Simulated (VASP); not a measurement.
# YSe (Fm-3m) in VASP: a series of runs

Runs on YSe. Level: r2SCAN. Tasks: single point.

Everything below comes from runs of VASP 6.6.1. Logs are shortened: lines on timing, memory, paths and dates and some standing lists are left out, and cuts for length are marked.

### 1 The cell of the first run

Symmetry: Fm-3m, No. 225, cubic system. Conventional cell: a = 5.577 Å, b = 5.577 Å, c = 5.577 Å, α = 90.00°, β = 90.00°, γ = 90.00°. Y (site symmetry m-3m) has 6 Se at 2.79 Å within 3.7 Å. Se (site symmetry m-3m) has 6 Y at 2.79 Å within 3.7 Å.

### 2 Single point, r2SCAN (strain -0.030 along x and y, -0.030 along z)

POSCAR

```
YSe
1.0
    0.0000000000      2.7887500000      2.7887500000
    2.7887500000      0.0000000000      2.7887500000
    2.7887500000      2.7887500000      0.0000000000
Y Se
1 1
Direct
    0.0000000000      0.0000000000      0.0000000000
    0.5000000000      0.5000000000      0.5000000000
```

INCAR.step1

```
PREC = Accurate
ENCUT = 520
ISMEAR = 0
SIGMA = 0.15
LREAL = F
LASPH = T
NELM = 100
NBANDS = 16
GGA = PE
ALGO = Normal
EDIFF = 1E-4
LWAVE = T
LCHARG = F
```

INCAR.step2

```
PREC = Accurate
ENCUT = 520
EDIFF = 1E-7
ISMEAR = 0
SIGMA = 0.15
LREAL = F
LASPH = T
NELM = 100
ALGO = Normal
ISIF = 2
LWAVE = F
LCHARG = F
METAGGA = R2SCAN
LMIXTAU = T
NBANDS = 16
ISTART = 1
```

KPOINTS

```
Automatic mesh
0
Gamma
  14 14 14
```

Potentials or basis: VASP PAW PBE potentials, release 64 (Y_sv, Se).

Run with:

```
$ cat potpaw_PBE.64/Y_sv/POTCAR potpaw_PBE.64/Se/POTCAR > POTCAR
$ cp INCAR.step1 INCAR
$ mpirun -np 1 vasp_std > vasp.out
$ cp INCAR.step2 INCAR
$ mpirun -np 1 vasp_std > vasp.out
```

OUTCAR:

```text
PREC = Accurate
   ENCUT = 520
   EDIFF = 1E-7
   ISMEAR = 0
   LREAL = F
   LASPH = T
   NELM = 100
   ISIF = 2
   METAGGA = R2SCAN
   ISTART = 1

 ion  position               nearest neighbor table
   1  0.000  0.000  0.000-   2 2.79   2 2.79   2 2.79   2 2.79   2 2.79   2 2.79
   2  0.500  0.500  0.500-   1 2.79   1 2.79   1 2.79   1 2.79   1 2.79   1 2.79

  LATTYP: Found a face centered cubic cell.
 ALAT       =     5.5775000000

  Lattice vectors:

 A1 = (   0.0000000000,   2.7887500000,   2.7887500000)
 A2 = (   2.7887500000,   0.0000000000,   2.7887500000)
 A3 = (   2.7887500000,   2.7887500000,   0.0000000000)

Analysis of symmetry for initial positions (statically):
=====================================================================
 Subroutine PRICEL returns:
 Original cell was already a primitive cell.

 Routine SETGRP: Setting up the symmetry group for a
 face centered cubic supercell.

 Subroutine GETGRP returns: Found 48 space group operations
 (whereof 48 operations were pure point group operations)
 out of a pool of 48 trial point group operations.

The static configuration has the point symmetry O_h .

Analysis of symmetry for dynamics (positions and initial velocities):
=====================================================================
 Subroutine PRICEL returns:
 Original cell was already a primitive cell.

 Routine SETGRP: Setting up the symmetry group for a
 face centered cubic supercell.

 Subroutine GETGRP returns: Found 48 space group operations
 (whereof 48 operations were pure point group operations)
 out of a pool of 48 trial point group operations.

The dynamic configuration has the point symmetry O_h .

 Subroutine INISYM returns: Found 48 space group operations
 (whereof 48 operations are pure point group operations),
 and found     1 'primitive' translations

----------------------------------------------------------------------------------------

                                     Primitive cell

  volume of cell :      43.3769

  direct lattice vectors                    reciprocal lattice vectors
     0.000000000  2.788750000  2.788750000    -0.179291797  0.179291797  0.179291797
     2.788750000  0.000000000  2.788750000     0.179291797 -0.179291797  0.179291797
     2.788750000  2.788750000  0.000000000     0.179291797  0.179291797 -0.179291797

  length of vectors
     3.943888072  3.943888072  3.943888072     0.310542502  0.310542502  0.310542502

  position of ions in fractional coordinates (direct lattice)
     0.000000000  0.000000000  0.000000000
     0.500000000  0.500000000  0.500000000

  ion indices of the primitive-cell ions
   primitive index   ion index
                 1           1
                 2           2

----------------------------------------------------------------------------------------

 KPOINTS: Automatic mesh

Automatic generation of k-mesh.
 Grid dimensions read from file:
 generate k-points for:   14   14   14

 Generating k-lattice:

  Cartesian coordinates                     Fractional coordinates (reciprocal lattice)
    -0.012806557  0.012806557  0.012806557     0.071428571  0.000000000  0.000000000
     0.012806557 -0.012806557  0.012806557     0.000000000  0.071428571  0.000000000
     0.012806557  0.012806557 -0.012806557     0.000000000  0.000000000  0.071428571

  Length of vectors
     0.022181607  0.022181607  0.022181607

  Shift w.r.t. Gamma in fractional coordinates (k-lattice)
     0.000000000  0.000000000  0.000000000

 Subroutine IBZKPT returns following result:
 ===========================================

 Found    104 irreducible k-points:

 Following reciprocal coordinates:
            Coordinates               Weight
  0.000000  0.000000  0.000000      1.000000
  0.071429  0.000000  0.000000      8.000000
  0.142857  0.000000  0.000000      8.000000
  0.214286  0.000000  0.000000      8.000000
  0.285714  0.000000  0.000000      8.000000
  0.357143  0.000000  0.000000      8.000000
[... 16 lines left out ...]
  0.214286  0.142857  0.000000     24.000000
  0.285714  0.142857  0.000000     24.000000
 [... further k-points ...]
   k-points           NKPTS =    104   k-points in BZ     NKDIM =    104   number of bands    NBANDS=     16
   number of dos      NEDOS =    301   number of ions     NIONS =      2
   total plane-waves  NPLWV =  27000
   dimension x,y,z NGX =    30 NGY =   30 NGZ =   30
   dimension x,y,z NGXF=    60 NGYF=   60 NGZF=   60
   ions per type =               1   1
   NGX,Y,Z   is equivalent  to a cutoff of  12.65, 12.65, 12.65 a.u.
   NGXF,Y,Z  is equivalent  to a cutoff of  25.29, 25.29, 25.29 a.u.
 SYSTEM =  unknown system
   PREC   = accura    normal or accurate (medium, high low for compatibility)
   ISTART =      1    job   : 0-new  1-cont  2-samecut
   ICHARG =      0    charge: 1-file 2-atom 10-const
   ISPIN  =      1    spin polarized calculation?
   LNONCOLLINEAR =      F non collinear calculations
   LSORBIT =      F    spin-orbit coupling
   LASPH  =      T    aspherical Exc in radial PAW
   ENCUT  =  520.0 eV  38.22 Ry    6.18 a.u.   7.33  7.33  7.33*2*pi/ulx,y,z
   NELM   =    100;   NELMIN=  2; NELMDL=  0     # of ELM steps
   EDIFF  = 0.1E-06   stopping-criterion for ELM
   LREAL  =      F    real-space projection
   EDIFFG = 0.1E-05   stopping-criterion for IOM
   NSW    =      0    number of steps for IOM
   IBRION =     -1    ionic relax: 0-MD 1-quasi-New 2-CG
   NFREE  =      0    steps in history (QN), initial steepest desc. (CG)
   ISIF   =      2    stress and relaxation
   ISYM   =      2    0-nonsym 1-usesym 2-fastsym
   POTIM  = 0.5000    time-step for ionic-motion
   TEBEG  =    0.0;   TEEND  =   0.0 temperature during run
   PSTRESS=    0.0 pullay stress
   NELECT =      17.0000    total number of electrons
   NUPDOWN=      -1.0000    fix difference up-down
   EMIN   =  10.00;   EMAX   =-10.00  energy-range for DOS
   EFERMI =   0.00;   METHOD = LEGACY
   ISMEAR =     0;   SIGMA  =   0.15  broadening in eV -4-tet -1-fermi 0-gaus
   EFERMI_NEDOS =   21; number of points for ismear=-14 and -15
   IALGO  =     38    algorithm
   IMIX   =      4    mixing-type and parameters
     AMIX     =   0.40;   BMIX     =  1.00
     AMIX_MAG =   1.60;   BMIX_MAG =  1.00
  volume/ion in A,a.u.               =      21.69       146.36
  Fermi-wavevector in a.u.,A,eV,Ry     =   1.198041  2.263969 19.528461  1.435301
  Thomas-Fermi vector in A             =   2.333940
   LORBIT       =      0    0 simple, 1 ext, 2 COOP (PROOUT), +10 PAW based schemes
   METAGGA = R2SCAN    functional components
   LHFCALC =     F    Hartree Fock is set to
   AEXX    =    0.0000 exact exchange contribution
   IVDW    =     0    specifies the selected vdW correction
   LEPSILON=     F    determine dielectric tensor
   LRPA    =     F    only Hartree local field effects (RPA)
 non-spin polarized calculation
 Gauss-broadening in eV      SIGMA  =   0.15
  energy-cutoff  :      520.00
  volume of cell :       43.38
 maximum number of plane-waves:      1211
 NGX is ok and might be reduce to    30
   NGX = 15   NGY = 15   NGZ = 15

 number of electron      16.9999998 magnetization

 Free energy of the ion-electron system (eV)
  ---------------------------------------------------
  ext. energy  EPLUGINS =         0.00000000
  ---------------------------------------------------
  free energy    TOTEN  =       -38.50605113 eV

  energy without entropy =      -38.49483463  energy(sigma->0) =      -38.50044288

 E-fermi :   6.8706     XC(G=0): -11.1205

 val. band max:        6.8573421279   @ k =   0.5000   0.2857   0.1429
 cond. band min:       6.8774367518   @ k =   0.3571   0.1429   0.0714
 fundamental gap:      0.0200946238
 Fermi energy:         6.8705639249

 k-point     1 :       0.0000    0.0000    0.0000
  band No.  band energies     occupation
      1     -38.2566      2.00000
      2     -17.5843      2.00000
      3     -17.5843      2.00000
      4     -17.5843      2.00000
      5      -9.4661      2.00000
      6       3.4119      2.00000
[... 8 lines left out ...]
     15      13.4863      0.00000
     16      19.8941      0.00000

 k-point     2 :       0.0714    0.0000    0.0000
  band No.  band energies     occupation
      1     -38.2553      2.00000
      2     -17.6072      2.00000
      3     -17.5854      2.00000
      4     -17.5854      2.00000
      5      -9.4048      2.00000
      6       3.0531      2.00000
[... 8 lines left out ...]
     15      13.7269      0.00000
     16      19.1981      0.00000

 k-point     3 :       0.1429    0.0000    0.0000
  band No.  band energies     occupation
      1     -38.2516      2.00000
      2     -17.6701      2.00000
      3     -17.5884      2.00000
      4     -17.5884      2.00000
      5      -9.2307      2.00000
      6       2.2503      2.00000
[... 8 lines left out ...]
     15      14.3564      0.00000
     16      18.0014      0.00000

 k-point     4 :       0.2143    0.0000    0.0000
  band No.  band energies     occupation
      1     -38.2463      2.00000
      2     -17.7583      2.00000
      3     -17.5928      2.00000
      4     -17.5928      2.00000
      5      -8.9717      2.00000
      6       1.3448      2.00000
[... 8 lines left out ...]
     15      14.9369      0.00000
     16      17.3368      0.00000
[... 324 lines left out ...]
 k-point    22 :       0.1429    0.1429    0.0000
  band No.  band energies     occupation
      1     -38.2500      2.00000
      2     -17.6624      2.00000
      3     -17.6057      2.00000
      4     -17.6057      2.00000
      5      -9.1825      2.00000
      6       1.7069      2.00000
[... 8 lines left out ...]
     15      14.6530      0.00000
     16      17.8087      0.00000

 k-point    23 :       0.2143    0.1429    0.0000
  band No.  band energies     occupation
      1     -38.2460      2.00000
      2     -17.7163      2.00000
      3     -17.6154      2.00000
      4     -17.6106      2.00000
      5      -9.0245      2.00000
      6       1.1873      2.00000
[... 8 lines left out ...]
     15      15.2375      0.00000
     16      16.7467      0.00000

 k-point    24 :       0.2857    0.1429    0.0000
  band No.  band energies     occupation
      1     -38.2409      2.00000
      2     -17.7916      2.00000
      3     -17.6232      2.00000
      4     -17.6148      2.00000
      5      -8.8090      2.00000
      6       0.6862      2.00000
[... 8 lines left out ...]
     15      15.2430      0.00000
     16      16.1607      0.00000

 [... further k-points ...]

------------------------ aborting loop because EDIFF is reached ----------------------------------------

  FORCE on cell =-STRESS in cart. coord.  units (eV):
  Direction    XX          YY          ZZ          XY          YZ          ZX
  --------------------------------------------------------------------------------------
  -------------------------------------------------------------------------------------
  Total        2.7149518      2.7149518      2.7149518      0.0000000      0.0000000      0.0000000
  in kB      100.2799166    100.2799166    100.2799166      0.0000000      0.0000000      0.0000000
  external PRESSURE =     100.2799166 kB  Pullay stress =       0.0000000 kB

 VOLUME and BASIS-vectors are now :
 -----------------------------------------------------------------------------
  energy-cutoff  :      520.00
  volume of cell :       43.38
      direct lattice vectors                 reciprocal lattice vectors
     0.000000000  2.788750000  2.788750000    -0.179291797  0.179291797  0.179291797
     2.788750000  0.000000000  2.788750000     0.179291797 -0.179291797  0.179291797
     2.788750000  2.788750000  0.000000000     0.179291797  0.179291797 -0.179291797

 POSITION                                       TOTAL-FORCE (eV/Angst)
 -----------------------------------------------------------------------------------
      0.00000      0.00000      0.00000        -0.000000     -0.000000     -0.000000
      2.78875      2.78875      2.78875         0.000000      0.000000      0.000000
 -----------------------------------------------------------------------------------
    total drift:                               -0.000000      0.000000      0.000000

  FREE ENERGIE OF THE ION-ELECTRON SYSTEM (eV)
  ---------------------------------------------------
  free  energy   TOTEN  =       -38.5060511265 eV

  energy  without entropy=      -38.4948346265  energy(sigma->0) =      -38.50044288
```

Wall time 2.9 min (1 thread of AMD EPYC 9R45 (Zen 5), shared host); peak memory 0.21 GiB.

What came out:

- Free energy: -38.5061 eV
- Pressure: 10.0 GPa
- Band gap on the k mesh: zero (an odd number of electrons rules out a gap without spin polarisation)

Caveat: the cell differs from its parent crystal (strain -0.030 along x and y, -0.030 along z); the cell stands under pressure; the PAW data sets were made with another functional, which shifts forces and pressure a little; an odd number of electrons without spin polarisation forces a metal; a magnetic or distorted state may lie lower.

### 3 Single point, r2SCAN (strain -0.015 along x and y, -0.015 along z)

POSCAR

```
YSe
1.0
    0.0000000000      2.8318750000      2.8318750000
    2.8318750000      0.0000000000      2.8318750000
    2.8318750000      2.8318750000      0.0000000000
Y Se
1 1
Direct
    0.0000000000      0.0000000000      0.0000000000
    0.5000000000      0.5000000000      0.5000000000
```

INCAR.step1

```
SYSTEM = YSe
PREC = Accurate
ENCUT = 520
ISMEAR = 0
SIGMA = 0.15
LREAL = .False.
LASPH = .True.
NELM = 100
NBANDS = 16
GGA = PE
ALGO = Normal
EDIFF = 1E-4
LWAVE = .True.
LCHARG = .False.
```

INCAR.step2

```
SYSTEM = YSe
PREC = Accurate
ENCUT = 520
EDIFF = 1E-6
ISMEAR = 0
SIGMA = 0.15
LREAL = .False.
LASPH = .True.
NELM = 100
ALGO = Normal
ISIF = 2
LWAVE = .False.
LCHARG = .False.
METAGGA = R2SCAN
LMIXTAU = .True.
NBANDS = 16
ISTART = 1
```

KPOINTS

```
regular mesh
0
Gamma
  14 14 14
  0 0 0
```

Potentials or basis: VASP PAW PBE potentials, release 64 (Y_sv, Se).

Run with:

```
$ cat potpaw_PBE.64/Y_sv/POTCAR potpaw_PBE.64/Se/POTCAR > POTCAR
$ cp INCAR.step1 INCAR
$ mpirun -np 1 vasp_std > vasp.out
$ cp INCAR.step2 INCAR
$ mpirun -np 1 vasp_std > vasp.out
```

Wall time 2.5 min (1 thread of AMD EPYC 9R45 (Zen 5), shared host); peak memory 0.22 GiB.

The run converged. Its results:

| Item | Value |
| --- | --- |
| Free energy | -38.5992 eV |
| Pressure | 4.7 GPa |
| Band gap on the k mesh | zero (an odd number of electrons rules out a gap without spin polarisation) |

Levels at points of the mesh, in eV from the Fermi level:
```
           k point  band 7  band 8  band 9  band 10  band 11  band 12
(0.00, 0.00, 0.00)   -3.50   -3.50   -0.25    -0.25    -0.25     0.60
(0.50, 0.00, 0.00)   -5.46   -5.46    1.90     2.49     2.49     2.62
(0.50, 0.50, 0.00)   -4.40   -4.40   -2.31     1.78     3.03     3.42
```

Caveat: the cell differs from its parent crystal (strain -0.015 along x and y, -0.015 along z); the cell stands under pressure; the PAW data sets were made with another functional, which shifts forces and pressure a little; an odd number of electrons without spin polarisation forces a metal; a magnetic or distorted state may lie lower.

The gap in the log of VASP goes by the Fermi energy; the results here count the filled bands.